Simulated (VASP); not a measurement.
# LaSi2Ir2 (P4/nmm) in VASP: a series of runs

Runs on LaSi2Ir2. Level: PBEsol. Tasks: single point.

Everything below comes from runs of VASP 6.6.1. Logs are shortened: lines on timing, memory, paths and dates and some standing lists are left out, and cuts for length are marked.

## (1) The cell of the first run

The structure is tetragonal, space group P4/nmm (No. 129). Conventional cell: a = 4.222 Å, b = 4.222 Å, c = 9.990 Å, α = 90.00°, β = 90.00°, γ = 90.00°. La (site symmetry 4mm) has 9 Ir at 3.21 to 3.69 Å and 9 Si at 3.22 to 3.84 Å and 4 La at 4.22 Å within 4.3 Å. Within 3.3 Å of Si (site symmetry 4mm) lie 5 Ir at 2.46 to 2.47 Å and 4 La at 3.25 Å. Si (site symmetry -4m2) has 4 Ir at 2.46 Å and 4 Si at 2.99 Å and 4 La at 3.22 Å within 3.3 Å. Within 3.3 Å of Ir (site symmetry 4mm) lie 5 Si at 2.46 Å and 4 La at 3.21 Å. Within 3.4 Å of Ir (site symmetry -4m2) lie 4 Si at 2.47 Å and 4 Ir at 2.99 Å and 4 La at 3.32 Å.

## (2) Single point, PBEsol

Contents of INCAR:

```
SYSTEM = LaSi2Ir2
  PREC = Accurate
  ENCUT = 520
  EDIFF = 1E-6
  ISMEAR = 1
  SIGMA = 0.1
  LREAL = .FALSE.
  LASPH = .TRUE.
  NELM = 80
  ALGO = Normal
  ISIF = 2
  LWAVE = .FALSE.
  LCHARG = .FALSE.
  GGA = PS
  NBANDS = 48
```

Contents of KPOINTS:

```
regular mesh
0
G
  7 7 3
  0 0 0
```

Contents of POSCAR:

```
LaSi2Ir2
1.0
    4.2215035911      0.0000000000      0.0000000000
    0.0000000000      4.2215035911      0.0000000000
    0.0000000000      0.0000000000      9.9900308144
La Si Ir
2 4 4
Direct
    0.0000000000      0.5000000000      0.2564410000
    0.5000000000      0.0000000000      0.7435590000
    0.5000000000      0.0000000000      0.1274900000
    0.0000000000      0.5000000000      0.8725100000
    0.5000000000      0.5000000000      0.5000000000
    0.0000000000      0.0000000000      0.5000000000
    0.5000000000      0.0000000000      0.3737290000
    0.0000000000      0.5000000000      0.6262710000
    0.5000000000      0.5000000000      0.0000000000
    0.0000000000      0.0000000000      0.0000000000
```

Potentials or basis: VASP PAW PBE potentials, release 64 (La, Si, Ir).

Launch:

```sh
$ cat potpaw_PBE.64/La/POTCAR potpaw_PBE.64/Si/POTCAR potpaw_PBE.64/Ir/POTCAR > POTCAR
$ mpirun -np 1 vasp_std > vasp.out
```

OUTCAR:

```text
SYSTEM = LaSi2Ir2
   PREC = Accurate
   ENCUT = 520
   EDIFF = 1E-6
   ISMEAR = 1
   LREAL = .FALSE.
   LASPH = .TRUE.
   NELM = 80
   ISIF = 2
   GGA = PS

 ion  position               nearest neighbor table
   1  0.000  0.500  0.256-   7 3.21   7 3.21   7 3.21   7 3.21   6 3.22   5 3.22   5 3.22   6 3.22
                             3 3.25   3 3.25   3 3.25   3 3.25  10 3.32   9 3.32  10 3.32   9 3.32
   2  0.500  0.000  0.744-   8 3.21   8 3.21   8 3.21   8 3.21   6 3.22   6 3.22   5 3.22   5 3.22
                             4 3.25   4 3.25   4 3.25   4 3.25   9 3.32  10 3.32  10 3.32   9 3.32
   3  0.500  0.000  0.127-   7 2.46   9 2.47  10 2.47   9 2.47  10 2.47   1 3.25   1 3.25   1 3.25
                             1 3.25
   4  0.000  0.500  0.873-   8 2.46   9 2.47  10 2.47  10 2.47   9 2.47   2 3.25   2 3.25   2 3.25
                             2 3.25
   5  0.500  0.500  0.500-   7 2.46   8 2.46   7 2.46   8 2.46   6 2.99   6 2.99   6 2.99   6 2.99
                             1 3.22   2 3.22   2 3.22   1 3.22
   6  0.000  0.000  0.500-   7 2.46   8 2.46   8 2.46   7 2.46   5 2.99   5 2.99   5 2.99   5 2.99
                             2 3.22   1 3.22   2 3.22   1 3.22
   7  0.500  0.000  0.374-   5 2.46   6 2.46   5 2.46   6 2.46   3 2.46   1 3.21   1 3.21   1 3.21
                             1 3.21
   8  0.000  0.500  0.626-   5 2.46   6 2.46   6 2.46   5 2.46   4 2.46   2 3.21   2 3.21   2 3.21
                             2 3.21
   9  0.500  0.500  0.000-   3 2.47   4 2.47   3 2.47   4 2.47  10 2.99  10 2.99  10 2.99  10 2.99
                             1 3.32   2 3.32   2 3.32   1 3.32
  10  0.000  0.000  0.000-   3 2.47   4 2.47   4 2.47   3 2.47   9 2.99   9 2.99   9 2.99   9 2.99
                             2 3.32   1 3.32   2 3.32   1 3.32

  LATTYP: Found a simple tetragonal cell.
 ALAT       =     4.2215035911
 C/A-ratio  =     2.3664627067

  Lattice vectors:

 A1 = (   4.2215035911,   0.0000000000,   0.0000000000)
 A2 = (   0.0000000000,   4.2215035911,   0.0000000000)
 A3 = (   0.0000000000,   0.0000000000,   9.9900308144)

Analysis of symmetry for initial positions (statically):
=====================================================================
 Subroutine PRICEL returns:
 Original cell was already a primitive cell.

 Routine SETGRP: Setting up the symmetry group for a
 simple tetragonal supercell.

 Subroutine GETGRP returns: Found 16 space group operations
 (whereof  8 operations were pure point group operations)
 out of a pool of 16 trial point group operations.

The static configuration has the point symmetry D_2d.
 The point group associated with its full space group is D_4h.

Analysis of symmetry for dynamics (positions and initial velocities):
=====================================================================
 Subroutine PRICEL returns:
 Original cell was already a primitive cell.

 Routine SETGRP: Setting up the symmetry group for a
 simple tetragonal supercell.
[... 134 lines left out ...]
   IALGO  =     38    algorithm
   IMIX   =      4    mixing-type and parameters
     AMIX     =   0.40;   BMIX     =  1.00
     AMIX_MAG =   1.60;   BMIX_MAG =  1.00
  volume/ion in A,a.u.               =      17.80       120.14
  Fermi-wavevector in a.u.,A,eV,Ry     =   1.221758  2.308787 20.309300  1.492691
  Thomas-Fermi vector in A             =   2.356928
   LORBIT       =      0    0 simple, 1 ext, 2 COOP (PROOUT), +10 PAW based schemes
   GGA     = PS    functional components
   LHFCALC =     F    Hartree Fock is set to
   AEXX    =    0.0000 exact exchange contribution
   IVDW    =     0    specifies the selected vdW correction
   LEPSILON=     F    determine dielectric tensor
   LRPA    =     F    only Hartree local field effects (RPA)
 non-spin polarized calculation
 Methfessel and Paxton  Order N= 1 SIGMA  =   0.10
  energy-cutoff  :      520.00
  volume of cell :      178.03
 maximum number of plane-waves:      4816
 NGX is ok and might be reduce to    32
   NGX = 15   NGY = 15   NGZ = 37

 number of electron      74.0000003 magnetization

 Free energy of the ion-electron system (eV)
  ---------------------------------------------------
  ext. energy  EPLUGINS =         0.00000000
  ---------------------------------------------------
  free energy    TOTEN  =       -83.52020716 eV

  energy without entropy =      -83.51736714  energy(sigma->0) =      -83.51926048

 E-fermi :   9.2127     XC(G=0): -11.8037

 val. band max:        9.2071957478   @ k =   0.2857   0.2857   0.0000
 cond. band min:       9.2150272926   @ k =   0.4286   0.2857   0.0000
 fundamental gap:      0.0078315448
 Fermi energy:         9.2126531920

 k-point     1 :       0.0000    0.0000    0.0000
  band No.  band energies     occupation
      1     -22.6709      2.00000
      2     -22.6679      2.00000
      3      -6.8599      2.00000
      4      -6.6693      2.00000
      5      -6.3843      2.00000
      6      -6.3843      2.00000
[... 1009 lines left out ...]
     47      12.1328      0.00000
     48      12.1422      0.00000

------------------------ aborting loop because EDIFF is reached ----------------------------------------

  FORCE on cell =-STRESS in cart. coord.  units (eV):
  Direction    XX          YY          ZZ          XY          YZ          ZX
  --------------------------------------------------------------------------------------
  -------------------------------------------------------------------------------------
  Total       -5.5996257     -5.5996257     -5.2601416      0.0000000      0.0000000      0.0000000
  in kB      -50.3927929    -50.3927929    -47.3376685      0.0000000      0.0000000      0.0000000
  external PRESSURE =     -49.3744181 kB  Pullay stress =       0.0000000 kB

 VOLUME and BASIS-vectors are now :
 -----------------------------------------------------------------------------
  energy-cutoff  :      520.00
  volume of cell :      178.03
      direct lattice vectors                 reciprocal lattice vectors
     4.221503591  0.000000000  0.000000000     0.236882423  0.000000000  0.000000000
     0.000000000  4.221503591  0.000000000     0.000000000  0.236882423  0.000000000
     0.000000000  0.000000000  9.990030814     0.000000000  0.000000000  0.100099791

 POSITION                                       TOTAL-FORCE (eV/Angst)
 -----------------------------------------------------------------------------------
      0.00000      2.11075      2.56185        -0.000000      0.000000      0.006016
      2.11075      0.00000      7.42818        -0.000000     -0.000000     -0.006016
      2.11075      0.00000      1.27363         0.000000     -0.000000      0.064920
      0.00000      2.11075      8.71640        -0.000000      0.000000     -0.064920
      2.11075      2.11075      4.99502        -0.000000     -0.000000     -0.000000
      0.00000      0.00000      4.99502        -0.000000      0.000000     -0.000000
      2.11075      0.00000      3.73356        -0.000000     -0.000000      0.046223
      0.00000      2.11075      6.25647        -0.000000     -0.000000     -0.046223
      2.11075      2.11075      0.00000         0.000000      0.000000     -0.000000
      0.00000      0.00000      0.00000        -0.000000     -0.000000     -0.000000
 -----------------------------------------------------------------------------------
    total drift:                                0.000000     -0.000000      0.000000

  FREE ENERGIE OF THE ION-ELECTRON SYSTEM (eV)
  ---------------------------------------------------
  free  energy   TOTEN  =       -83.5202071581 eV

  energy  without entropy=      -83.5173671363  energy(sigma->0) =      -83.51926048
```

OSZICAR:

```text
N       E                     dE             d eps       ncg     rms          rms(c)
DAV:   1     0.711192723998E+03    0.71119E+03   -0.27933E+04  1936   0.205E+03
DAV:   2     0.927208187499E+02   -0.61847E+03   -0.56672E+03  2088   0.436E+02
DAV:   3    -0.568529780823E+02   -0.14957E+03   -0.14025E+03  2624   0.201E+02
DAV:   4    -0.846301390666E+02   -0.27777E+02   -0.26257E+02  3544   0.754E+01
DAV:   5    -0.876641132384E+02   -0.30340E+01   -0.29430E+01  3488   0.268E+01    0.280E+01
DAV:   6    -0.849614473760E+02    0.27027E+01   -0.63328E+01  3648   0.422E+01    0.102E+01
DAV:   7    -0.839850262168E+02    0.97642E+00   -0.23382E+01  3368   0.324E+01    0.636E+00
DAV:   8    -0.836343631764E+02    0.35066E+00   -0.36981E+00  3496   0.152E+01    0.467E+00
DAV:   9    -0.835482216361E+02    0.86142E-01   -0.53612E-01  3048   0.503E+00    0.179E+00
DAV:  10    -0.835261733104E+02    0.22048E-01   -0.25182E-01  3608   0.271E+00    0.788E-01
DAV:  11    -0.835211584956E+02    0.50148E-02   -0.36161E-02  3472   0.136E+00    0.359E-01
DAV:  12    -0.835200536057E+02    0.11049E-02   -0.93748E-03  3464   0.631E-01    0.118E-01
DAV:  13    -0.835201635835E+02   -0.10998E-03   -0.18947E-03  3568   0.246E-01    0.733E-02
DAV:  14    -0.835201816518E+02   -0.18068E-04   -0.20614E-04  3456   0.968E-02    0.431E-02
DAV:  15    -0.835201948127E+02   -0.13161E-04   -0.18009E-04  3712   0.733E-02    0.173E-02
DAV:  16    -0.835202049760E+02   -0.10163E-04   -0.61575E-05  3816   0.363E-02    0.131E-02
DAV:  17    -0.835202066969E+02   -0.17210E-05   -0.14325E-05  3552   0.184E-02    0.720E-03
DAV:  18    -0.835202071581E+02   -0.46113E-06   -0.92525E-06  2840   0.140E-02
   1 F= -.83520207E+02 E0= -.83519260E+02  d E =-.284002E-02
```

It took 18 min on 1 thread of Intel Xeon 8259CL, shared host; peak memory 0.38 GiB.

What came out:

```
Free energy            : -83.5202 eV
Pressure               : -4.9 GPa
Largest force          : 0.065 eV/Å
Band gap on the k mesh : zero (bands 37 and 38 overlap by 1.64 eV)
```

Forces on the atoms (eV/Å):
```
La   0.000  0.000  0.006
La   0.000  0.000 -0.006
Si   0.000  0.000  0.065
Si   0.000  0.000 -0.065
Si   0.000  0.000  0.000
Si   0.000  0.000  0.000
Ir   0.000  0.000  0.046
Ir   0.000  0.000 -0.046
Ir   0.000  0.000  0.000
Ir   0.000  0.000  0.000
```

Stress tensor (GPa, compression positive):
```
-5.04  0.00  0.00
 0.00 -5.04  0.00
 0.00  0.00 -4.73
```

Caveat: the cell stands under tension; the PAW data sets were made with another functional, which shifts forces and pressure a little; spin-orbit coupling is left out, which moves the levels of the heavy elements.

## (3) Single point, PBEsol

This run uses another cell than the first one, of 18.33 Å³/atom.

Contents of INCAR:

```
PREC = Accurate
ENCUT = 520
EDIFF = 1E-6
ISMEAR = 1
SIGMA = 0.1
LREAL = F
LASPH = T
NELM = 60
ALGO = Normal
ISIF = 2
LWAVE = F
LCHARG = F
GGA = PS
NBANDS = 48
```

Contents of KPOINTS:

```
Automatic mesh
0
Gamma
  7 7 3
```

Changes to POSCAR since step 2:

```diff
@@ -2,5 +2,5 @@
 1.0
-    4.2215035911      0.0000000000      0.0000000000
-    0.0000000000      4.2215035911      0.0000000000
-    0.0000000000      0.0000000000      9.9900308144
+    4.2628935206      0.0000000000      0.0000000000
+    0.0000000000      4.2628935206      0.0000000000
+    0.0000000000      0.0000000000     10.0879785390
 La Si Ir
```

Potentials or basis: VASP PAW PBE potentials, release 64 (La, Si, Ir).

Launch:

```sh
$ cat potpaw_PBE.64/La/POTCAR potpaw_PBE.64/Si/POTCAR potpaw_PBE.64/Ir/POTCAR > POTCAR
$ mpirun -np 1 vasp_std > vasp.out
```

Run time: 18 min. Hardware: 1 thread of Intel Xeon 8259CL, shared host; peak memory 0.38 GiB.

The run converged. Its results:

```yaml
Free_energy: -83.2831 eV
Pressure: -9.4 GPa
Largest_force: 0.163 eV/Å
Band_gap_on_the_k_mesh: zero (bands 37 and 38 overlap by 1.63 eV)
```

Forces in eV/Å, atoms in the order of the input:
```
La   0.000  0.000  0.032
La   0.000  0.000 -0.032
Si   0.000  0.000 -0.051
Si   0.000  0.000  0.051
Si   0.000  0.000  0.000
Si   0.000  0.000  0.000
Ir   0.000  0.000  0.163
Ir   0.000  0.000 -0.163
Ir   0.000  0.000  0.000
Ir   0.000  0.000  0.000
```

Stress tensor (GPa, compression positive):
```
-9.47  0.00  0.00
 0.00 -9.47  0.00
 0.00  0.00 -9.16
```

Levels at points of the mesh, in eV from the Fermi level:
| k point | band 32 | band 33 | band 34 | band 35 | band 36 | band 37 | band 38 | band 39 | band 40 | band 41 |
| --- | --- | --- | --- | --- | --- | --- | --- | --- | --- | --- |
| (0.00, 0.00, 0.00) | -1.07 | -0.66 | -0.66 | 0.16 | 0.16 | 0.32 | 0.88 | 1.45 | 2.06 | 2.06 |

Caveat: the cell stands under tension; the PAW data sets were made with another functional, which shifts forces and pressure a little; spin-orbit coupling is left out, which moves the levels of the heavy elements.

## (4) Single point, PBEsol

This run uses another cell than the first one, of 18.86 Å³/atom.

Contents of INCAR:

```
SYSTEM = LaSi2Ir2
PREC = Accurate
ENCUT = 520
EDIFF = 1E-6
ISMEAR = 1
SIGMA = 0.1
LREAL = .False.
LASPH = .True.
NELM = 80
ALGO = Normal
ISIF = 2
LWAVE = .False.
LCHARG = .False.
GGA = PS
NBANDS = 48
```

Contents of KPOINTS:

```
Automatic mesh
0
Gamma
  7 7 3
  0 0 0
```

Changes to POSCAR since step 3:

```diff
@@ -2,5 +2,5 @@
 1.0
-    4.2628935206      0.0000000000      0.0000000000
-    0.0000000000      4.2628935206      0.0000000000
-    0.0000000000      0.0000000000     10.0879785390
+    4.3034949501      0.0000000000      0.0000000000
+    0.0000000000      4.3034949501      0.0000000000
+    0.0000000000      0.0000000000     10.1840603078
 La Si Ir
```

Potentials or basis: VASP PAW PBE potentials, release 64 (La, Si, Ir).

Launch:

```sh
$ cat potpaw_PBE.64/La/POTCAR potpaw_PBE.64/Si/POTCAR potpaw_PBE.64/Ir/POTCAR > POTCAR
$ mpirun -np 1 vasp_std > vasp.out
```

OUTCAR:

```text
SYSTEM = LaSi2Ir2
   PREC = Accurate
   ENCUT = 520
   EDIFF = 1E-6
   ISMEAR = 1
   LREAL = .False.
   LASPH = .True.
   NELM = 80
   ISIF = 2
   GGA = PS

 ion  position               nearest neighbor table
   1  0.000  0.500  0.256-   7 3.27   7 3.27   7 3.27   7 3.27   6 3.28   5 3.28   5 3.28   6 3.28
                             3 3.31   3 3.31   3 3.31   3 3.31  10 3.38   9 3.38  10 3.38   9 3.38
   2  0.500  0.000  0.744-   8 3.27   8 3.27   8 3.27   8 3.27   6 3.28   6 3.28   5 3.28   5 3.28
                             4 3.31   4 3.31   4 3.31   4 3.31   9 3.38  10 3.38  10 3.38   9 3.38
   3  0.500  0.000  0.127-   7 2.51   9 2.51  10 2.51   9 2.51  10 2.51   1 3.31   1 3.31   1 3.31
                             1 3.31
   4  0.000  0.500  0.873-   8 2.51   9 2.51  10 2.51  10 2.51   9 2.51   2 3.31   2 3.31   2 3.31
[... 1250 lines left out ...]
  energy-cutoff  :      520.00
  volume of cell :      188.61
      direct lattice vectors                 reciprocal lattice vectors
     4.303494950  0.000000000  0.000000000     0.232369275  0.000000000  0.000000000
     0.000000000  4.303494950  0.000000000     0.000000000  0.232369275  0.000000000
     0.000000000  0.000000000 10.184060308     0.000000000  0.000000000  0.098192663

 POSITION                                       TOTAL-FORCE (eV/Angst)
 -----------------------------------------------------------------------------------
      0.00000      2.15175      2.61161        -0.000000      0.000000      0.053692
      2.15175      0.00000      7.57245         0.000000      0.000000     -0.053692
      2.15175      0.00000      1.29837        -0.000000      0.000000     -0.155459
      0.00000      2.15175      8.88569        -0.000000     -0.000000      0.155459
      2.15175      2.15175      5.09203        -0.000000      0.000000      0.000000
      0.00000      0.00000      5.09203        -0.000000      0.000000      0.000000
      2.15175      0.00000      3.80608        -0.000000      0.000000      0.267829
      0.00000      2.15175      6.37798        -0.000000      0.000000     -0.267829
      2.15175      2.15175      0.00000        -0.000000      0.000000      0.000000
      0.00000      0.00000      0.00000        -0.000000     -0.000000      0.000000
 -----------------------------------------------------------------------------------
    total drift:                                0.000000     -0.000000     -0.000000

  FREE ENERGIE OF THE ION-ELECTRON SYSTEM (eV)
  ---------------------------------------------------
  free  energy   TOTEN  =       -82.9114844321 eV

  energy  without entropy=      -82.9086435753  energy(sigma->0) =      -82.91053748
```

OSZICAR:

```text
N       E                     dE             d eps       ncg     rms          rms(c)
DAV:   1     0.692971015433E+03    0.69297E+03   -0.27997E+04  1936   0.200E+03
DAV:   2     0.885950748428E+02   -0.60438E+03   -0.55699E+03  2112   0.422E+02
DAV:   3    -0.548822370448E+02   -0.14348E+03   -0.13435E+03  2568   0.194E+02
[... 11 lines left out ...]
DAV:  15    -0.829114760380E+02   -0.23209E-05   -0.15577E-04  3808   0.709E-02    0.215E-02
DAV:  16    -0.829114827643E+02   -0.67263E-05   -0.48329E-05  3760   0.388E-02    0.140E-02
DAV:  17    -0.829114833157E+02   -0.55138E-06   -0.14662E-05  3400   0.214E-02    0.614E-03
DAV:  18    -0.829114842816E+02   -0.96595E-06   -0.10551E-05  2944   0.147E-02    0.151E-03
DAV:  19    -0.829114844321E+02   -0.15047E-06   -0.99223E-07  1608   0.810E-03
   1 F= -.82911484E+02 E0= -.82910537E+02  d E =-.284086E-02
```

stdout:

```text
POSCAR found type information on POSCAR LaSiIr
 POSCAR found :  3 types and      10 ions
 scaLAPACK will be used
 -----------------------------------------------------------------------------
|                                                                             |
|                                                                             |
|     You enforced a specific xc type in the INCAR file but a different       |
|     I HOPE YOU KNOW WHAT YOU ARE DOING!                                     |
|                                                                             |
 -----------------------------------------------------------------------------

 LDA part: xc-table for (Slater+PW92), standard interpolation
 POSCAR, INCAR and KPOINTS ok, starting setup
 FFT: planning ... GRIDC
 FFT: planning ... GRID_SOFT
 FFT: planning ... GRID
 WAVECAR not read
 entering main loop
```

Wall time 17 min (1 thread of Intel Xeon 8259CL, shared host); peak memory 0.38 GiB.

What came out:

```yaml
Free_energy: -82.9115 eV
Pressure: -13.1 GPa
Largest_force: 0.268 eV/Å
Band_gap_on_the_k_mesh: zero (bands 37 and 38 overlap by 1.61 eV)
```

Forces on the atoms (eV/Å):
```
La   0.000  0.000  0.054
La   0.000  0.000 -0.054
Si   0.000  0.000 -0.155
Si   0.000  0.000  0.155
Si   0.000  0.000  0.000
Si   0.000  0.000  0.000
Ir   0.000  0.000  0.268
Ir   0.000  0.000 -0.268
Ir   0.000  0.000  0.000
Ir   0.000  0.000  0.000
```

Caveat: the cell stands under tension; the PAW data sets were made with another functional, which shifts forces and pressure a little; spin-orbit coupling is left out, which moves the levels of the heavy elements.

## (5) Overview

```tsv
cell	gap on the mesh (eV)	pressure (GPa)	largest force (eV/Å)
a = 4.222, b = 4.222, c = 9.990 Å, 10 atoms	none	-4.9	0.06
a = 4.263, b = 4.263, c = 10.088 Å, 10 atoms	none	-9.4	0.16
a = 4.303, b = 4.303, c = 10.184 Å, 10 atoms	none	-13.1	0.27
```

Alike in all rows: task single point; level PBEsol; potentials or basis VASP PAW PBE potentials, release 64 (La, Si, Ir); no spin polarisation; k mesh 7 × 7 × 3; cutoff (eV) 520; smearing methfessel-paxton 0.1 eV.

Caveats: the cell stands under tension; the PAW data sets were made with another functional, which shifts forces and pressure a little; spin-orbit coupling is left out, which moves the levels of the heavy elements.

Absolute energies hang on the potentials; compare differences alone.
